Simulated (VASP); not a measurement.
# CaMg2H24Cl6O12 (R-3) in VASP: electric field gradients with r2SCAN

Aim: the electric field gradients of CaMg2H24Cl6O12 with r2SCAN.

Program: VASP 6.6.1. These are calculated values, not measurements. Logs are shortened: lines on timing, memory, paths and dates and some standing lists are left out, and cuts for length are marked.

## 1. The cell of the first run

The structure is trigonal, space group R-3 (No. 148). The conventional cell has a = 10.253 Å, b = 10.253 Å, c = 17.772 Å, α = 90.00°, β = 90.00°, γ = 120.00°. Within 3.8 Å of Ca (site symmetry -3) lie 6 Cl at 2.84 Å and 6 H at 3.74 Å. Mg (site symmetry 3) has 6 O at 2.07 to 2.09 Å and 12 H at 2.73 to 2.77 Å within 2.8 Å. H (site symmetry 1) has 1 O at 0.99 Å within 1.3 Å. Within 1.3 Å of H (site symmetry 1) lie 1 O at 0.99 Å. H (site symmetry 1) has 1 O at 0.98 Å within 1.3 Å. H (site symmetry 1) has 1 O at 0.98 Å within 1.3 Å. Within 2.9 Å of Cl (site symmetry 1) lie 4 H at 2.23 to 2.54 Å and 1 Ca at 2.84 Å. O (site symmetry 1) has 2 H at 0.99 Å within 1.3 Å.

## 2. Electric field gradients, r2SCAN

Input file POSCAR:

```
CaMg2H24Cl6O12
1.0
    5.1265312564      2.9598042009      5.9239030403
   -5.1265312564      2.9598042009      5.9239030403
    0.0000000000     -5.9196084018      5.9239030403
Ca Mg H Cl O
1 2 24 6 12
Direct
    0.0000000000      0.0000000000      0.0000000000
    0.6773350000      0.6773350000      0.6773350000
    0.3226650000      0.3226650000      0.3226650000
    0.8362390000      0.9411390000      0.6107440000
    0.6107440000      0.8362390000      0.9411390000
    0.9411390000      0.6107440000      0.8362390000
    0.1637610000      0.0588610000      0.3892560000
    0.3892560000      0.1637610000      0.0588610000
    0.0588610000      0.3892560000      0.1637610000
    0.9211780000      0.8382980000      0.4654360000
    0.4654360000      0.9211780000      0.8382980000
    0.8382980000      0.4654360000      0.9211780000
    0.0788220000      0.1617020000      0.5345640000
    0.5345640000      0.0788220000      0.1617020000
    0.1617020000      0.5345640000      0.0788220000
    0.5939020000      0.3627980000      0.7908020000
    0.7908020000      0.5939020000      0.3627980000
    0.3627980000      0.7908020000      0.5939020000
    0.4060980000      0.6372020000      0.2091980000
    0.2091980000      0.4060980000      0.6372020000
    0.6372020000      0.2091980000      0.4060980000
    0.4250900000      0.5015670000      0.8186880000
    0.8186880000      0.4250900000      0.5015670000
    0.5015670000      0.8186880000      0.4250900000
    0.5749100000      0.4984330000      0.1813120000
    0.1813120000      0.5749100000      0.4984330000
    0.4984330000      0.1813120000      0.5749100000
    0.8368990000      0.1550470000      0.7243580000
    0.7243580000      0.8368990000      0.1550470000
    0.1550470000      0.7243580000      0.8368990000
    0.1631010000      0.8449530000      0.2756420000
    0.2756420000      0.1631010000      0.8449530000
    0.8449530000      0.2756420000      0.1631010000
    0.8195720000      0.8583080000      0.5538930000
    0.5538930000      0.8195720000      0.8583080000
    0.8583080000      0.5538930000      0.8195720000
    0.1804280000      0.1416920000      0.4461070000
    0.4461070000      0.1804280000      0.1416920000
    0.1416920000      0.4461070000      0.1804280000
    0.5480230000      0.4816460000      0.7958610000
    0.7958610000      0.5480230000      0.4816460000
    0.4816460000      0.7958610000      0.5480230000
    0.4519770000      0.5183540000      0.2041390000
    0.2041390000      0.4519770000      0.5183540000
    0.5183540000      0.2041390000      0.4519770000
```

Input file INCAR.step1:

```
PREC = Accurate
ENCUT = 520
ISMEAR = -1
SIGMA = 0.02
LREAL = Auto
LASPH = T
NELM = 100
NBANDS = 104
GGA = PE
ALGO = Normal
EDIFF = 1E-4
LWAVE = T
LCHARG = F
LUSENCCL = F
```

Input file INCAR.step2:

```
PREC = Accurate
ENCUT = 520
EDIFF = 1E-8
ISMEAR = -1
SIGMA = 0.02
LREAL = Auto
LASPH = T
NELM = 100
ALGO = Normal
ISIF = 2
LWAVE = F
LCHARG = F
METAGGA = R2SCAN
LMIXTAU = T
LEFG = T
NBANDS = 104
ISTART = 1
LUSENCCL = F
```

Input file KPOINTS:

```
Automatic mesh
0
Gamma
  3 3 3
```

Potentials or basis: VASP PAW PBE potentials, release 64 (Ca_sv, Mg, H, Cl, O).

Launch:

```sh
cat potpaw_PBE.64/Ca_sv/POTCAR potpaw_PBE.64/Mg/POTCAR potpaw_PBE.64/H/POTCAR potpaw_PBE.64/Cl/POTCAR potpaw_PBE.64/O/POTCAR > POTCAR
cp INCAR.step1 INCAR
mpirun -np 1 vasp_std > vasp.out
cp INCAR.step2 INCAR
mpirun -np 1 vasp_std > vasp.out
```

OUTCAR:

```text
PREC = Accurate
   ENCUT = 520
   EDIFF = 1E-8
   ISMEAR = -1
   LREAL = Auto
   LASPH = T
   NELM = 100
   ISIF = 2
   METAGGA = R2SCAN
   ISTART = 1

 ion  position               nearest neighbor table
   1  0.000  0.000  0.000-  30 2.84  33 2.84  31 2.84  28 2.84  32 2.84  29 2.84
   2  0.677  0.677  0.677-  36 2.07  35 2.07  34 2.07  42 2.09  41 2.09  40 2.09
   3  0.323  0.323  0.323-  39 2.07  38 2.07  37 2.07  45 2.09  44 2.09  43 2.09
   4  0.836  0.941  0.611-  34 0.99
   5  0.611  0.836  0.941-  35 0.99
   6  0.941  0.611  0.836-  36 0.99
   7  0.164  0.059  0.389-  37 0.99
   8  0.389  0.164  0.059-  38 0.99
   9  0.059  0.389  0.164-  39 0.99
[... 22 lines left out ...]
  32  0.276  0.163  0.845-   1 2.84
  33  0.845  0.276  0.163-   1 2.84
  34  0.820  0.858  0.554-   4 0.99  10 0.99   2 2.07
  35  0.554  0.820  0.858-   5 0.99  11 0.99   2 2.07
  36  0.858  0.554  0.820-   6 0.99  12 0.99   2 2.07
  37  0.180  0.142  0.446-   7 0.99  13 0.99   3 2.07
  38  0.446  0.180  0.142-   8 0.99  14 0.99   3 2.07
  39  0.142  0.446  0.180-   9 0.99  15 0.99   3 2.07
  40  0.548  0.482  0.796-  22 0.98  16 0.98   2 2.09
  41  0.796  0.548  0.482-  23 0.98  17 0.98   2 2.09
  42  0.482  0.796  0.548-  24 0.98  18 0.98   2 2.09
  43  0.452  0.518  0.204-  25 0.98  19 0.98   3 2.09
  44  0.204  0.452  0.518-  26 0.98  20 0.98   3 2.09
  45  0.518  0.204  0.452-  27 0.98  21 0.98   3 2.09

  LATTYP: Found a trigonal (rhomboedric) cell.
 ALAT       =     8.3746278043
 COS(alpha) =     0.2505439229

  Lattice vectors:

 A1 = (   5.1265312564,   2.9598042009,   5.9239030403)
 A2 = (  -5.1265312564,   2.9598042009,   5.9239030403)
 A3 = (   0.0000000000,  -5.9196084018,   5.9239030403)

Analysis of symmetry for initial positions (statically):
=====================================================================
 Subroutine PRICEL returns:
 Original cell was already a primitive cell.

 Routine SETGRP: Setting up the symmetry group for a
 trigonal (rhombohedral) supercell.

 Subroutine GETGRP returns: Found  6 space group operations
 (whereof  6 operations were pure point group operations)
 out of a pool of 12 trial point group operations.

The static configuration has the point symmetry S_6 .

Analysis of symmetry for dynamics (positions and initial velocities):
=====================================================================
 Subroutine PRICEL returns:
 Original cell was already a primitive cell.

 Routine SETGRP: Setting up the symmetry group for a
 trigonal (rhombohedral) supercell.

 Subroutine GETGRP returns: Found  6 space group operations
 (whereof  6 operations were pure point group operations)
 out of a pool of 12 trial point group operations.

The dynamic configuration has the point symmetry S_6 .

 Subroutine INISYM returns: Found  6 space group operations
 (whereof  6 operations are pure point group operations),
 and found     1 'primitive' translations

----------------------------------------------------------------------------------------

                                     Primitive cell

  volume of cell :     539.3191

  direct lattice vectors                    reciprocal lattice vectors
     5.126531256  2.959804201  5.923903040     0.097531835  0.056310031  0.056269208
    -5.126531256  2.959804201  5.923903040    -0.097531835  0.056310031  0.056269208
     0.000000000 -5.919608402  5.923903040     0.000000000 -0.112620062  0.056269208

  length of vectors
     8.374627804  8.374627804  8.374627804     0.125894806  0.125894806  0.125894806

  position of ions in fractional coordinates (direct lattice)
     0.000000000  0.000000000  0.000000000
     0.677335000  0.677335000  0.677335000
     0.322665000  0.322665000  0.322665000
[... 144 lines left out ...]
   LREAL  =      T    real-space projection
   EDIFFG = 0.1E-06   stopping-criterion for IOM
   NSW    =      0    number of steps for IOM
   IBRION =     -1    ionic relax: 0-MD 1-quasi-New 2-CG
   NFREE  =      0    steps in history (QN), initial steepest desc. (CG)
   ISIF   =      2    stress and relaxation
   ISYM   =      2    0-nonsym 1-usesym 2-fastsym
   POTIM  = 0.5000    time-step for ionic-motion
   TEBEG  =    0.0;   TEEND  =   0.0 temperature during run
   PSTRESS=    0.0 pullay stress
   NELECT =     152.0000    total number of electrons
   NUPDOWN=      -1.0000    fix difference up-down
   EMIN   =  10.00;   EMAX   =-10.00  energy-range for DOS
   EFERMI =   0.00;   METHOD = LEGACY
   ISMEAR =    -1;   SIGMA  =   0.02  broadening in eV -4-tet -1-fermi 0-gaus
   EFERMI_NEDOS =   21; number of points for ismear=-14 and -15
   IALGO  =     38    algorithm
   IMIX   =      4    mixing-type and parameters
     AMIX     =   0.40;   BMIX     =  1.00
     AMIX_MAG =   1.60;   BMIX_MAG =  1.00
  volume/ion in A,a.u.               =      11.98        80.88
  Fermi-wavevector in a.u.,A,eV,Ry     =   1.073349  2.028335 15.674960  1.152077
  Thomas-Fermi vector in A             =   2.209145
   LORBIT       =      0    0 simple, 1 ext, 2 COOP (PROOUT), +10 PAW based schemes
   METAGGA = R2SCAN    functional components
   LHFCALC =     F    Hartree Fock is set to
   AEXX    =    0.0000 exact exchange contribution
   IVDW    =     0    specifies the selected vdW correction
   LEPSILON=     F    determine dielectric tensor
   LRPA    =     F    only Hartree local field effects (RPA)
 non-spin polarized calculation
  energy-cutoff  :      520.00
  volume of cell :      539.32
 maximum number of plane-waves:     14555
 NGX is ok and might be reduce to    64
   NGX = 31   NGY = 31   NGZ = 31

 number of electron     151.9999956 magnetization

 Free energy of the ion-electron system (eV)
  ---------------------------------------------------
  ext. energy  EPLUGINS =         0.00000000
  ---------------------------------------------------
  free energy    TOTEN  =      -266.19854832 eV

  energy without entropy =     -266.19854832  energy(sigma->0) =     -266.19854832

 E-fermi :  -1.9091     XC(G=0):  -8.2226

 val. band max:       -2.4660914686   @ k =   0.0000   0.0000   0.0000
 cond. band min:       3.1039225936   @ k =   0.0000   0.0000   0.0000
 fundamental gap:      5.5700140623
 Fermi energy:        -1.9090713956

 k-point     1 :       0.0000    0.0000    0.0000
  band No.  band energies     occupation
      1     -42.2260      2.00000
      2     -22.5559      2.00000
      3     -22.4805      2.00000
      4     -22.3464      2.00000
      5     -22.3464      2.00000
      6     -22.3457      2.00000
[... 535 lines left out ...]
     87       6.2001      0.00000
     88       6.2710      0.00000
 [bands above 88 left out]

------------------------ aborting loop because EDIFF is reached ----------------------------------------

  FORCE on cell =-STRESS in cart. coord.  units (eV):
  Direction    XX          YY          ZZ          XY          YZ          ZX
  --------------------------------------------------------------------------------------
  -------------------------------------------------------------------------------------
  Total       -9.4103615     -9.4103615    -10.0219661     -0.0000213      0.0000000      0.0000000
  in kB      -27.9557472    -27.9557472    -29.7726663     -0.0000632      0.0000000      0.0000000
  external PRESSURE =     -28.5613869 kB  Pullay stress =       0.0000000 kB

 VOLUME and BASIS-vectors are now :
 -----------------------------------------------------------------------------
  energy-cutoff  :      520.00
  volume of cell :      539.32
      direct lattice vectors                 reciprocal lattice vectors
     5.126531256  2.959804201  5.923903040     0.097531835  0.056310031  0.056269208
    -5.126531256  2.959804201  5.923903040    -0.097531835  0.056310031  0.056269208
     0.000000000 -5.919608402  5.923903040     0.000000000 -0.112620062  0.056269208

 POSITION                                       TOTAL-FORCE (eV/Angst)
 -----------------------------------------------------------------------------------
      0.00000      0.00000      0.00000        -0.000000      0.000000      0.000000
      0.00000      0.00000     12.03740        -0.000000      0.000000     -0.050561
      0.00000      0.00000      5.73431        -0.000000      0.000000      0.050561
     -0.53777      1.64533     14.14700         0.079021      0.016238     -0.417992
     -1.15601     -1.28839     14.14700        -0.053573      0.060315     -0.417992
      1.69378     -0.35694     14.14700        -0.025448     -0.076553     -0.417992
[... 37 lines left out ...]
     -1.27055     -1.12648      6.95745        -0.095163     -0.061188      0.335809
      1.61083     -0.53709      6.95745         0.100572     -0.051820      0.335809
 -----------------------------------------------------------------------------------
    total drift:                                0.000000     -0.000000      0.000000

  FREE ENERGIE OF THE ION-ELECTRON SYSTEM (eV)
  ---------------------------------------------------
  free  energy   TOTEN  =      -266.1985483249 eV

  energy  without entropy=     -266.1985483249  energy(sigma->0) =     -266.19854832

 Electric field gradients (V/A^2)
---------------------------------------------------------------------
 ion       V_xx      V_yy      V_zz      V_xy      V_xz      V_yz
---------------------------------------------------------------------
   1       1.233     1.233    -2.466     0.000    -0.000    -0.000
   2       1.263     1.263    -2.525    -0.000     0.000    -0.000
   3       1.263     1.263    -2.525    -0.000     0.000    -0.000
   4     -11.740   -15.998    27.739     2.978   -17.099    -1.740
   5     -12.355   -15.384    27.739    -3.333    10.056   -13.939
   6     -17.513   -10.226    27.739     0.355     7.043    15.678
[... 37 lines left out ...]
  44      -2.229    43.634   -41.405  -114.941   -71.573   -52.329
  45     -67.374   108.779   -41.405    77.330    81.105   -35.819
---------------------------------------------------------------------

 Electric field gradients after diagonalization (V/A^2)
 (convention: |V_zz| > |V_xx| > |V_yy|)
----------------------------------------------------------------------
 ion       V_xx      V_yy      V_zz     asymmetry (V_yy - V_xx)/ V_zz
----------------------------------------------------------------------
   1       1.233     1.233    -2.466       0.000
   2       1.263     1.263    -2.525       0.000
   3       1.263     1.263    -2.525       0.000
   4     -19.521   -14.736    34.257       0.140
   5     -19.521   -14.736    34.257       0.140
   6     -19.521   -14.736    34.257       0.140
[... 37 lines left out ...]
  44     138.075    23.621  -161.696       0.708
  45     138.075    23.621  -161.696       0.708
----------------------------------------------------------------------

           NMR quadrupolar parameters

 Cq : quadrupolar parameter    Cq=e*Q*V_zz/h
 eta: asymmetry parameters     (V_yy - V_xx)/ V_zz
 Q  : nuclear electric quadrupole moment in mb (millibarn)
----------------------------------------------------------------------
 ion       Cq(MHz)       eta       Q (mb)
----------------------------------------------------------------------
   1      -0.006       0.000       1.000
   2      -0.006       0.000       1.000
   3      -0.006       0.000       1.000
   4       0.083       0.140       1.000
   5       0.083       0.140       1.000
   6       0.083       0.140       1.000
[... 37 lines left out ...]
  44      -0.391       0.708       1.000
  45      -0.391       0.708       1.000
----------------------------------------------------------------------
```

Run time: 4.9 min. Hardware: 1 × NVIDIA H100 80GB with 1 thread of AMD EPYC 7R13 (Zen 3), shared host; peak memory 1.7 GiB.

Results:

- Free energy: -266.1985 eV
- Pressure: -2.9 GPa
- Largest force: 0.511 eV/Å
- Band gap on the k mesh: 5.57 eV
- Largest electric field gradient by atom: Ca -2.5; Mg -2.5; H +34.3, +37.1, +38.7 (each value once); Cl -18.7; O -148.2, -161.7 (each value once) V/Å²

Forces in eV/Å, atoms in the order of the input:
```
Ca   0.000  0.000  0.000
Mg   0.000  0.000 -0.051
Mg   0.000  0.000  0.051
H    0.079  0.016 -0.418
H   -0.054  0.060 -0.418
H   -0.025 -0.077 -0.418
H   -0.079 -0.016  0.418
H    0.054 -0.060  0.418
H    0.025  0.077  0.418
H   -0.372 -0.343  0.066
H    0.484 -0.151  0.066
H   -0.111  0.494  0.066
H    0.372  0.343 -0.066
H   -0.484  0.151 -0.066
H    0.111 -0.494 -0.066
H   -0.337  0.036  0.259
H    0.138 -0.310  0.259
H    0.199  0.274  0.259
H    0.337 -0.036 -0.259
H   -0.138  0.310 -0.259
H   -0.199 -0.274 -0.259
H    0.336  0.124  0.275
H   -0.276  0.229  0.275
H   -0.061 -0.353  0.275
H   -0.336 -0.124 -0.275
H    0.276 -0.229 -0.275
H    0.061  0.353 -0.275
Cl   0.068 -0.034  0.017
Cl  -0.004  0.076  0.017
Cl  -0.064 -0.042  0.017
Cl  -0.068  0.034 -0.017
Cl   0.004 -0.076 -0.017
Cl   0.064  0.042 -0.017
O    0.290  0.239  0.321
O   -0.352  0.132  0.321
O    0.062 -0.371  0.321
O   -0.290 -0.239 -0.321
O    0.352 -0.132 -0.321
O   -0.062  0.371 -0.321
O    0.005 -0.113 -0.336
O    0.095  0.061 -0.336
O   -0.101  0.052 -0.336
O   -0.005  0.113  0.336
O   -0.095 -0.061  0.336
O    0.101 -0.052  0.336
```

Electric field gradients, principal values (V/Å²):
```
 atom    least   middle  greatest (by size)
 1 Ca    1.233    1.233              -2.466
 2 Mg    1.263    1.263              -2.525
 3 Mg    1.263    1.263              -2.525
  4 H  -14.736  -19.521              34.257
  5 H  -14.736  -19.521              34.257
  6 H  -14.736  -19.521              34.257
  7 H  -14.736  -19.521              34.257
  8 H  -14.736  -19.521              34.257
  9 H  -14.736  -19.521              34.257
 10 H  -14.843  -19.470              34.313
 11 H  -14.843  -19.470              34.313
 12 H  -14.843  -19.470              34.313
 13 H  -14.843  -19.470              34.313
 14 H  -14.843  -19.470              34.313
 15 H  -14.843  -19.470              34.313
 16 H  -16.033  -21.044              37.077
 17 H  -16.033  -21.044              37.077
 18 H  -16.033  -21.044              37.077
 19 H  -16.033  -21.044              37.077
 20 H  -16.033  -21.044              37.077
 21 H  -16.033  -21.044              37.077
 22 H  -16.913  -21.784              38.698
 23 H  -16.913  -21.784              38.698
 24 H  -16.913  -21.784              38.698
 25 H  -16.913  -21.784              38.698
 26 H  -16.913  -21.784              38.698
 27 H  -16.913  -21.784              38.698
28 Cl    1.768   16.902             -18.670
29 Cl    1.768   16.902             -18.670
30 Cl    1.768   16.902             -18.670
31 Cl    1.768   16.902             -18.670
32 Cl    1.768   16.902             -18.670
33 Cl    1.768   16.902             -18.670
 34 O   20.369  127.793            -148.162
 35 O   20.369  127.793            -148.162
 36 O   20.369  127.793            -148.162
 37 O   20.369  127.793            -148.162
 38 O   20.369  127.793            -148.162
 39 O   20.369  127.793            -148.162
 40 O   23.621  138.075            -161.696
 41 O   23.621  138.075            -161.696
 42 O   23.621  138.075            -161.696
 43 O   23.621  138.075            -161.696
 44 O   23.621  138.075            -161.696
 45 O   23.621  138.075            -161.696
```

Caveat: without QUAD_EFG the Cq values of the log hold for a quadrupole moment of 1 mb, not for the nuclei; the PAW data sets were made with another functional, which shifts forces and pressure a little.
